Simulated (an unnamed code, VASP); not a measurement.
## Ga16N15 (V_N) in two plane-wave programs

One calculation is typed for both programs; each brings its own data sets. How far apart do they land? The cell is taken from a series of runs on this material, whose earlier steps may have relaxed, scaled, displaced or heated it; both programs get it as it stands.

Calculated with the unnamed code; plane waves, with VASP 6.6.1 beside it; r2SCAN.

## Step 1: Set-up

The cell holds 31 atoms: 16 Ga and 15 N. Cell: a = 6.367 Å, b = 6.367 Å, c = 10.368 Å, α = 90.0°, β = 90.0°, γ = 120.0°. It derives from GaN (GaN (P6_3mc)). Nearest the centre at fractional (0.333, 0.667, 0.438): Ga6 at 1.79 Å, Ga2 at 1.81 Å, Ga5 at 1.83 Å, Ga14 at 1.87 Å, N29 at 3.13 Å, N23 at 3.15 Å, N24 at 3.15 Å, N28 at 3.15 Å. The cell carries charge −1.

Structure file:

```
Ga N
1.0
     6.36655    0.00000    0.00000
    -3.18327    5.51359    0.00000
     0.00000    0.00000   10.36766
Ga N
16 15
Direct
  0.33241 0.16909 0.24931
  0.19173 0.35677 0.49620
  0.33638 0.16647 0.74703
  0.16676 0.33358 0.99973
  0.31971 0.66652 0.26190
  0.18807 0.83063 0.49089
  0.33740 0.66741 0.74911
  0.16631 0.83455 0.99853
  0.83219 0.16568 0.25247
  0.67410 0.33582 0.49767
  0.83758 0.16852 0.74921
  0.66759 0.33404 0.00018
  0.83062 0.66903 0.25125
  0.64924 0.82113 0.50231
  0.83850 0.66780 0.74830
  0.66486 0.83299 0.00168
  0.34137 0.17017 0.43614
  0.16295 0.33229 0.18649
  0.33530 0.16819 0.93634
  0.16967 0.33370 0.68968
  0.16068 0.83794 0.18400
  0.33292 0.66699 0.93805
  0.17108 0.83275 0.68624
  0.84179 0.16755 0.44032
  0.66688 0.33463 0.18785
  0.83286 0.16679 0.93842
  0.67065 0.33441 0.68742
  0.83991 0.67070 0.43862
  0.65839 0.83163 0.19049
  0.83243 0.66655 0.93769
  0.67295 0.83578 0.69321
```

## Step 2: unnamed code: single point, r2SCAN

The unnamed code runs on its PAW soft_1 files.

A single point takes one fixed geometry, so differences don't come from the geometry; what else differs is listed under the comparison.

input.yaml

```yaml
crystal:
  checkpoint: "../qm1_M2.relax.run"
  host: checkpoint
total_charge: -1
basis:
  ecutwfc: 500
  xc_grid: 2
hamiltonian:
  xc: r2scan
  pseudopotentials: { kind: paw, paw: { folder: soft_1 } }
kpoints:
  mp_grid: { grid: [2, 2, 2], shift: [0.5, 0.5, 0.5] }
magnetization:
  spin_polarized: true
  initial_magnetization: 2
  spin_locking: { lock_magnetization: hard }
scf:
  occupations: { method: fermi_dirac, width: 0.01 }
  max_iter: 60
output:
  forces: true
  eigenvalues: true
  charged_corrections:
    epsilon: [5.83, 5.83, 6.02]
    static_epsilon: [10.1, 10.1, 11.19]
    defect_position: [0.333333, 0.666667, 0.437947]
  eigenstates: { localisation: true }
  populations: true
  efg: {}
checkpoint:
  read: "../qm1_M2.relax.run"
  write: "../qm1_M2.point.run"
  compress: false
  write_wavefunctions: false
  write_every: 100000
```

The run is started by

```bash
$ dft run input.yaml --threads 4 --pin off --max-ram 7536MiB --backend cpu --events-out ev --progress --plain --runs-dir out
```

Numbers of over 12 decimals in the logs are rounded to 6 here.

Log:

```text
Warning: This run holds its total moment fixed (magnetization.spin_locking.lock_magnetization: hard) and mixes its density by anderson or broyden (scf.mixing.algorithm, typed or taken by auto). Slabs with a fixed moment have converged under broyden above another state at the same moment, at the default mixing steps and at smaller ones, and under scf.lower_state_search: standard, light or off a state that such a mixer [...]
crystal.checkpoint: the structure is that of <dir>, a `relax` run, at its step 11: its result, under r2scan at a charge of -1 e; 31 atoms read, 0 with a starting moment; crystal.structure_sha256 for this input is
Engine: dft, x86_64-unknown-linux-gnu
Pseudopotentials: kind: paw
Pseudopotential: Ga, paw, valence charge 13, recommended cutoff 500 eV (meta_gga), soft_1/Ga.paw
Pseudopotential: N, paw, valence charge 5, recommended cutoff 500 eV (meta_gga), soft_1/N.paw
Functional definition: r2SCAN
  parameter k0 = 0.174
  parameter k1 = 0.065
  parameter a1 = 4.9479
  exchange = r2scan_x(k0 = k0, k1 = k1, a1 = a1)
  correlation = r2scan_c
Crystal: 31 atoms, lattice volume = 363.931 Å³
Basis set: ecut = 500 eV, 9211 PW (Γ), exchange–correlation on 96×96×160 points (8 copies of the dense FFT grid, shifted against one another)
Bands: 174, of which v1, the nominal top of the filled ones, is band 142 counted from 1 (141 counted from 0)
Symmetry: 1 space group operations
Space group: P1 (ITA 1), of the structure as read, at distance tolerance 7.1e-5 Å
Magnetic group: BNS 1.1 (UNI 1), of the structure as read, at distance tolerance 7.1e-5 Å
k-points: 4 of 8 (time reversal used)
Non-local potential: Ga, projectors of the file, l = 0: 2, l = 1: 2, l = 2: 3, l = 3: 1
Non-local potential: N, projectors of the file, l = 0: 2, l = 1: 2, l = 2: 1
PAW form: soft (Blöchl's): semilocal exchange-correlation on the pseudo side does not see the compensation charge
PAW frozen core: Ga, regenerated for the run's functional (the file was generated under x = pbe(κ = 0.804, μ = 0.219515), c = pbe(β = 0.066725))
PAW frozen core: N, regenerated for the run's functional (the file was generated under x = pbe(κ = 0.804, μ = 0.219515), c = pbe(β = 0.066725))
PAW one-centre angular grid: Ga, 590 points (default); XC on 160 Gauss nodes
PAW one-centre angular grid: N, 302 points (default); XC on 160 Gauss nodes
Initial density: read from a saved state, or passed on in memory by an earlier SCF of this step, an earlier step, the calling program or the single point that the run made first
Stability of the state it starts from, as read at its close in the collinear treatment: not read, because the mixer in use, unlike msr1, does not test its closes by its own steps (another_mixer); its run was given moments
Starting moments: Σ|m| = 2 μB on 31 of 31 sites; this step starts from the density that it was given
Initial wavefunctions: those read from a saved state, or passed on in memory by an earlier step or the calling program
Functional: x = r2scan, c = r2scan; τ floored in thin density (d = 2e-4 eV/Å³)
iter 1 solved again at ethr=4.25e-11 eV; its pass at ethr=3.10e-3 eV (dr2=1.21e-7 eV) is discarded
SCF iter   1: F=—  HF=-66421.235145 eV  |F-HF|=—  |Δ(HF+E_count)|=         —  Δρ=3.41e-6 (↑3.41e-6 ↓1.33e-6)  dr2=1.21e-7  dr2_τ=3.38e-10  dr2_m=6.60e-9  M=2.000 μB ∫|m|=2.178 μB  β_m=1.20  ethr=4.25e-11  ⟨swp⟩=1.0  Hψ=3896  notcnv=0
preconditioner: auto → Resta (q_TF=auto, 2.618 Å⁻¹)  ε∞=4.6  [insulator: Δε(μ)=0.122 eV  Ē_g=17.385 eV  σ=0.010 eV  W_gap=1.00  n_scr=110 (ndim 8)  ℏωp=32.8 eV  f_vac=0.006  D(μ)=0.12/eV (n_scr^D=0)  ε∞_Penn≈4.6]
spin=Collinear: Resta preconditioning applied to the charge; magnetization (m = ρ↑ − ρ↓) channel mixes plain (no charge-response kernel on spin).
SCF iter   2: F=—  HF=-66421.235145 eV  |F-HF|=—  |Δ(HF+E_count)|=   3.93e-8  Δρ=2.29e-6 (↑2.29e-6 ↓1.51e-6)  dr2=9.76e-8  dr2_τ=1.23e-10  dr2_m=8.51e-10  M=2.000 μB ∫|m|=2.178 μB  β_m=1.20  ethr=3.52e-11  ⟨swp⟩=1.5  Hψ=3593  notcnv=0  κ⁻¹=1.0e0(r=1)
SCF iter   3: F=—  HF=-66421.235145 eV  |F-HF|=—  |Δ(HF+E_count)|=   3.04e-9  Δρ=1.43e-6 (↑8.12e-7 ↓1.43e-6)  dr2=2.85e-8  dr2_τ=9.56e-11  dr2_m=7.53e-10  M=2.000 μB ∫|m|=2.178 μB  β_m=1.20  ethr=3.44e-11  ⟨swp⟩=3.4  Hψ=3603  notcnv=0  κ⁻¹=7.2e-2(r=2)
[...]
electrostatic potential = -517.587101 V   contact ρ = 1412.510035 e/Å³   contact ρ_s (e/Å³): all electrons +0.231542, valence +0.240569
  atom  31  N  V_zz =    -0.616867   η = 0.5183   by run symmetry: allowed
            electrostatic potential = -517.783630 V   contact ρ = 1412.708271 e/Å³   contact ρ_s (e/Å³): all electrons +0.766244, valence +0.820664
--- Charged-cell corrections in eV (Makov–Payne, q = -1.000 e, ε = [5.830, 5.830, 6.020] of the electrons, [10.100, 10.100, 11.190] with the ions) ---
  F (periodic)     = -66421.235145  (uncorrected; the corrections below are reported, never added to it)
  E_corr1          = +0.434374  (monopole, q²α_M/2ε̄L, of the cell on which ε is isotropic)
  F Makov-Payne    = n/a  (the rows are of the electrons' constant alone; dft place-levels tells what screens the charge)
  no potential alignment in this run, which stands beside a crystal: run the host's input off dft write-host-input, and read the two finished runs by dft place-levels (neither reads a slab, a wire or a sheet, whose cell leaves a vacuum)
--- Band table (eV; the first three rows and the last of 8) ---
  k-point 0 ↑: bands = [... 138 lower, 8.3760, 8.5160, 8.6746, 11.2839, 11.6939, 12.3310, 14.1538, 14.6919, ... 28 higher]
  k-point 1 ↑: bands = [... 138 lower, 8.3756, 8.5188, 8.6711, 11.3341, 11.6664, 12.2939, 14.1925, 14.7030, ... 28 higher]
  k-point 2 ↑: bands = [... 138 lower, 8.5622, 8.7299, 8.8827, 11.3855, 12.1725, 13.1269, 13.2820, 13.9953, ... 28 higher]
  k-point 3 ↓: bands = [... 138 lower, 8.6485, 8.8488, 8.9367, 12.3829, 12.6631, 13.5608, 13.7019, 14.1435, ... 28 higher]
--- Löwdin populations: 31 sites ---
  site symbol       q [e]    m [muB]
     0     Ga     12.1757    -0.0008
     1     Ga     12.4931     0.3254
     2      N      5.8221     0.1406
     3      N      5.8220     0.0570
     4     Ga     12.1783     0.0076
     5     Ga     12.1809     0.0128
     6      N      5.8337     0.0159
     7      N      5.8243     0.0554
     8     Ga     12.4949     0.3299
     9     Ga     12.4722     0.2575
    10      N      5.8261     0.0813
    11     Ga     12.1834    -0.0019
    12     Ga     12.1822     0.0130
    13      N      5.8350     0.0012
    14      N      5.8200     0.0342
    15     Ga     12.1804     0.0043
    16     Ga     12.1814     0.0037
    17      N      5.8024     0.0147
    18      N      5.8359     0.0091
    19     Ga     12.1771     0.0167
    20     Ga     12.1783     0.0037
    21      N      5.8346     0.0204
    22      N      5.8336     0.0060
    23     Ga     12.1800     0.0004
    24     Ga     12.4833     0.3234
    25      N      5.8100     0.0928
    26      N      5.8154     0.0254
    27     Ga     12.1784     0.0134
    28     Ga     12.1786     0.0094
    29      N      5.8337     0.0163
    30      N      5.8294     0.0731
  spilling = 0.001845 (of n_electrons = 284.000000)
```

The job ended after 27 s (4 threads of Intel Xeon at 2.60GHz (Ice Lake), shared host; peak memory 2.1 GiB).

## Step 3: VASP: single point, r2SCAN

The same cell, functional, mesh and smearing now go to VASP, with its own data sets.

Lines of VASP's logs that name or quote its potential files are left out.

INCAR

```
SYSTEM = Ga16N15
PREC = Accurate
ENCUT = 580
EDIFF = 1E-06
NELM = 200
ISMEAR = -1
SIGMA = 0.01
LREAL = Auto
ALGO = Normal
METAGGA = R2SCAN
LASPH = .TRUE.
NELECT = 284
NBANDS = 164
ISPIN = 2
MAGMOM = -0 0.07 0 0 0.07 0.06 -0 0 0 -0 0 0 -0 0.07 0 0 0.12 0.05 0.01 0.05 0.07 0 0.03 0.01 0.01 0.02 0.01 0.08 0.02 0.01 0.06
LORBIT = 11
LWAVE = .FALSE.
LCHARG = .FALSE.
ISIF = 2
ISYM = 0
NUPDOWN = 2
GGA_COMPAT = .FALSE.
LMIXTAU = .TRUE.
KPAR = 4
```

POSCAR

```
Ga16N15
1.0
    6.3665450895      0.0000000000      0.0000000000
   -3.1832725448      5.5135897818      0.0000000000
    0.0000000000      0.0000000000     10.3676632292
Ga N
16 15
Direct
    0.3324069618      0.1690898237      0.2493120835
    0.1917321562      0.3567656632      0.4961997222
    0.3363762219      0.1664731508      0.7470339800
    0.1667644829      0.3335819180      0.9997269784
    0.3197087767      0.6665213429      0.2619020666
    0.1880721767      0.8306335833      0.4908942189
    0.3374030859      0.6674115119      0.7491060819
    0.1663090529      0.8345451033      0.9985330810
    0.8321918958      0.1656757979      0.2524739939
    0.6740981528      0.3358244168      0.4976725262
    0.8375838013      0.1685220412      0.7492126096
    0.6675891730      0.3340350894      0.0001816789
    0.8306229171      0.6690314903      0.2512504774
    0.6492414814      0.8211302675      0.5023074471
    0.8384993449      0.6678010448      0.7482951576
    0.6648648804      0.8329857485      0.0016803752
    0.3413664178      0.1701674088      0.4361411557
    0.1629477492      0.3322873798      0.1864894612
    0.3353016805      0.1681878876      0.9363363575
    0.1696696857      0.3336991778      0.6896773367
    0.1606814890      0.8379424401      0.1840006300
    0.3329151161      0.6669944662      0.9380486843
    0.1710770358      0.8327538849      0.6862407470
    0.8417915704      0.1675506586      0.4403206520
    0.6668785670      0.3346338497      0.1878516848
    0.8328598254      0.1667937224      0.9384192611
    0.6706528218      0.3344077453      0.6874172494
    0.8399089508      0.6706959805      0.4386162495
    0.6583895712      0.8316273791      0.1904925094
    0.8324344915      0.6665467052      0.9376907063
    0.6729536778      0.8357770450      0.6932098041
```

KPOINTS

```
Points of the shifted mesh
8
Reciprocal
 0.2500000000  0.2500000000  0.2500000000 1
 0.2500000000  0.2500000000  0.7500000000 1
 0.2500000000  0.7500000000  0.2500000000 1
 0.2500000000  0.7500000000  0.7500000000 1
 0.7500000000  0.2500000000  0.2500000000 1
 0.7500000000  0.2500000000  0.7500000000 1
 0.7500000000  0.7500000000  0.2500000000 1
 0.7500000000  0.7500000000  0.7500000000 1
```

The projector-augmented-wave data sets are Ga_d and N (PBE family, release 64).

The run is started by

```bash
$ mpirun -np 4 vasp_std
```

Log:

```text
[banner, memory and clock lines left out]
running    4 mpi-ranks, on    1 nodes
[...]
|                                                                             |
|               ----> ADVICE to this user running VASP <----                  |
|                                                                             |
|     You enforced a specific xc type in the INCAR file but a different       |
|     [... a line on the potential file left out ...]
|     I HOPE YOU KNOW WHAT YOU ARE DOING!                                     |
|                                                                             |

 LDA part: xc-table for (None), standard interpolation
 POSCAR, INCAR and KPOINTS ok, starting setup
[...]
entering main loop
       N       E                     dE             d eps       ncg     rms          rms(c)
DAV:   1     0.520182882325E+04    0.52018E+04   -0.11671E+05  5480   0.355E+03
DAV:   2     0.105303089588E+04   -0.41488E+04   -0.39493E+04  5248   0.104E+03
[...]
DAV:   5    -0.405675639126E+03   -0.22500E+02   -0.22275E+02  8408   0.450E+01BRMIX: very serious problems
 the old and the new charge density differ
 old charge density:   283.00000 new  284.00000
BRMIX: very serious problems
 the old and the new charge density differ
 old charge density:   283.00000 new  284.00000
BRMIX: very serious problems
 the old and the new charge density differ
 old charge density:   283.00000 new  284.00000
BRMIX: very serious problems
 the old and the new charge density differ
 old charge density:   283.00000 new  284.00000
    0.285E+01
DAV:   6    -0.353310151167E+03    0.52365E+02   -0.11104E+02  8440   0.576E+01    0.907E+00
DAV:   7    -0.331872632197E+03    0.21438E+02   -0.22897E+01  5992   0.205E+01    0.663E+00
DAV:   8    -0.347125028953E+03   -0.15252E+02   -0.84592E+00  5808   0.337E+01    0.339E+00
DAV:   9    -0.326597140307E+03    0.20528E+02   -0.50096E+00  5808   0.124E+01    0.277E+00
[...]
DAV:  22    -0.329579774152E+03    0.36649E-04   -0.42228E-05  7136   0.106E-01    0.109E-02
DAV:  23    -0.329579774731E+03   -0.57858E-06   -0.30726E-05  6696   0.412E-02    0.597E-03
DAV:  24    -0.329579775175E+03   -0.44475E-06   -0.34478E-06  4240   0.172E-02
   1 F= -.32957978E+03 E0= -.32957973E+03  d E =-.945507E-04  mag=     2.0000
```

From OUTCAR (step 3):

```text
  Total       10.7433963     12.8388805     14.9580346     -1.2312977      0.0243248      2.3017928
  in kB       47.2969382     56.5221387     65.8515441     -5.4206893      0.1070880     10.1334577
  external PRESSURE =      56.5568737 kB  Pullay stress =       0.0000000 kB

 POSITION                                       TOTAL-FORCE (eV/Angst)
 -----------------------------------------------------------------------------------
      1.57802      0.93229      2.58478        -0.006434      0.003402     -0.004030
      0.08499      1.96706      5.14443        -0.018443      0.059266     -0.018354
      1.61162      0.91786      7.74500         0.006055      0.007462     -0.000889
     -0.00017      1.83923     10.36483         0.001696     -0.000421     -0.004109
     -0.08628      3.67493      2.71531        -0.006651      0.004860      0.067728
     -1.44676      4.57977      5.08943         0.055964     -0.037504     -0.024959
      0.02354      3.67983      7.76648         0.008774      0.000058     -0.000974
     -1.59777      4.60134     10.35245        -0.002814      0.004667      0.001789
      4.77080      0.91347      2.61757        -0.006401     -0.006486      0.001386
      3.22266      1.85160      5.15970        -0.003228     -0.001583      0.007294
      4.79606      0.92916      7.76758         0.007270      0.003711     -0.000418
      3.18691      1.84173      0.00188         0.003637      0.002934     -0.000011
      3.15849      3.68877      2.60488        -0.008548      0.003390      0.009905
      1.51954      4.52738      5.20775        -0.035897     -0.024245     -0.024944
[...]
-----------------------------------------------------------------------------------
    total drift:                               -0.001642      0.038548     -0.065132

  FREE ENERGIE OF THE ION-ELECTRON SYSTEM (eV)
  ---------------------------------------------------
  free  energy   TOTEN  =      -329.5797751753 eV

  energy  without entropy=     -329.5796806246  energy(sigma->0) =     -329.57972790

 magnetization (x)
# of ion       s       p       d       tot
------------------------------------------
    1       -0.002  -0.002  -0.000  -0.004
    2        0.095   0.090   0.015   0.200
    3        0.002   0.003   0.001   0.005
    4        0.004   0.005   0.002   0.010
    5        0.101   0.087   0.012   0.201
    6        0.078   0.067   0.020   0.164
    7       -0.001  -0.004   0.001  -0.004
    8        0.004   0.006   0.002   0.012
    9       -0.001  -0.000   0.000  -0.000
   10       -0.001  -0.003   0.000  -0.003
   11        0.004   0.007   0.002   0.013
   12        0.001   0.001   0.001   0.003
   13       -0.001  -0.002  -0.000  -0.003
[...]
--------------------------------------------------
tot          0.509   0.731   0.074   1.314

[... 3 further parts left out ...]
[key lines of the parts left out:]
E-fermi :   5.0176
```

The run ends at a pressure of 5.66 GPa, with forces up to 0.072 eV/Å.

## Step 4: Differences

Known differences besides the potentials themselves: VASP starts from the moments at which the unnamed code ended; VASP keeps PBE cores, the unnamed code makes them for the functional; the cutoff is 500 eV in the unnamed code and 580 eV in VASP (PREC = Accurate, projectors in real space); site moments are counted in spheres of each program's own size. Total energies have different zeros and are not compared.

Both answers:

```csv
quantity,unnamed code,VASP,difference
"total moment, fixed by the input (μB)",2.00,2.00,0.00
moment on Ga5 (μB),0.07,0.20,-0.13
moment on Ga2 (μB),0.07,0.20,-0.13
moment on Ga14 (μB),0.07,0.19,-0.12
moment on Ga6 (μB),0.06,0.16,-0.11
moment on N17 (μB),0.12,0.11,+0.01
moment on N28 (μB),0.08,0.07,0.00
moment on N21 (μB),0.07,0.07,0.00
moment on N31 (μB),0.06,0.06,0.00
```

The largest component of a force difference here is 71 meV/Å. The cell carries a charge of -1 e against a uniform background, so its pressure also hangs on how the neutralising background is counted, and in a defect's cell a gap may be the spacing between its levels. The two runs ended with unlike total or site moments, perhaps in different magnetic states; the other differences may follow from that, so they don't measure the programs' precision.

## Step 5: Summary of results

| Item | Value |
| --- | --- |
| difference in moment on Ga2 (single point, r2SCAN) | -0.13 μB |
| r.m.s. force difference (single point, r2SCAN) | 16 meV/Å |

**Reading.** The r.m.s. force difference is 16 meV/Å (single point, r2SCAN), beyond the 12 meV/Å picked in this series as the mark of a large difference. The runs of the single point, r2SCAN pair ended with unlike moments, so it says little about numerical agreement. By the marks of this series, far apart in the single point, r2SCAN pair: the r.m.s. force difference, 16 meV/Å. What causes the difference of the single point, r2SCAN pair stays open here. How closely two codes agree says nothing of how well the functional describes the real material.

[Lines on the potential files, build, host, timing and source positions are cut from VASP's logs without a mark.]

[Logs are printed without paths, hosts, clocks, repeated set-up lines and the standing remarks that a program may print on its own settings, such as how far it seeks lower states.]

[Hosts, paths, dates, database ids (printed as entryN), source tags and the programs' standing remarks are cut or masked in the printed files.]

[VASP runs that did not converge can be left out without a line of their own.]
